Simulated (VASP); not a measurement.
Input of a VASP 6.6.1 run:

File INCAR:

```
SYSTEM = Y8Rh7
ALGO     = Fast           ! electronic algorithm
EDIFF    = 1E-6           ! SCF threshold, eV
ENCUT    = 520            ! plane-wave cutoff, eV
GGA      = PS             ! functional
ISIF     = 2              ! what is computed and relaxed
ISMEAR   = -1             ! smearing method
LASPH    = .TRUE.         ! aspherical terms in the spheres
LCHARG   = .FALSE.        ! write CHGCAR
LREAL    = Auto         
LWAVE    = .FALSE.        ! write WAVECAR
NBANDS   = 110            ! bands
NELM     = 100            ! most SCF steps
PREC     = Accurate       ! precision mode
SIGMA    = 0.05           ! smearing width, eV
```

The input KPOINTS:

```
k-points
0
G
  2 2 2
  0 0 0
```

File POSCAR:

```
Y8Rh7
1.0
    6.8416888400      0.0000000000      0.0000000000
    0.0000000000      6.8416888400      0.0000000000
    0.0000000000      0.0000000000      6.8416888400
Y Rh
8 7
Direct
    0.2401303302      0.2596161623      0.2537902615
    0.2486789504      0.2510630109      0.7550108052
    0.2406790251      0.7403096105      0.2402601227
    0.2517724849      0.7513891848      0.7401939957
    0.7594326666      0.2590646902      0.2402630459
    0.7483520692      0.2479805849      0.7401988191
    0.7599880850      0.7397569691      0.2538114551
    0.7514469191      0.7483050048      0.7550372607
    0.0000602190     -0.0003085495     -0.0072531799
    0.0000605114     -0.0003234581      0.5083657093
    0.0000663579      0.4996783806     -0.0163791430
    0.0000543725      0.4996966509      0.5223736542
    0.5000597192     -0.0003119113      0.3473464017
    0.5000532880      0.4996851041     -0.0072518644
    0.5000639579      0.4996817423      0.5083623476
```

Potentials or basis: VASP PAW PBE potentials, release 64 (Y_sv, Rh_pv).

The run is started by

```sh
$ cat potpaw_PBE.64/Y_sv/POTCAR potpaw_PBE.64/Rh_pv/POTCAR > POTCAR
$ mpirun -np 1 vasp_std > vasp.out
```

Task: Predict the pressure.

Result: -0.8 GPa.

Task: What does it give for the largest force?

Result: 1.601 eV/Å.

Task: Predict the band gap on the k mesh.

Result: None (metal or under the smearing width).

Stress tensor (GPa, compression positive):
```
 0.46 -0.15  0.00
-0.15  0.46  0.00
 0.00  0.00 -3.18
```

Caveat: the k mesh is coarse (spacing up to 0.46 Å⁻¹), so the values aren't converged; the PAW data sets were made with another functional, which shifts forces and pressure a little.

The PBEsol single point behind this (15 atoms in its input) took 8.9 min of wall time on one MPI rank of Intel Xeon 6975P-C (Granite Rapids). The host was shared with other jobs, which can slow a run.
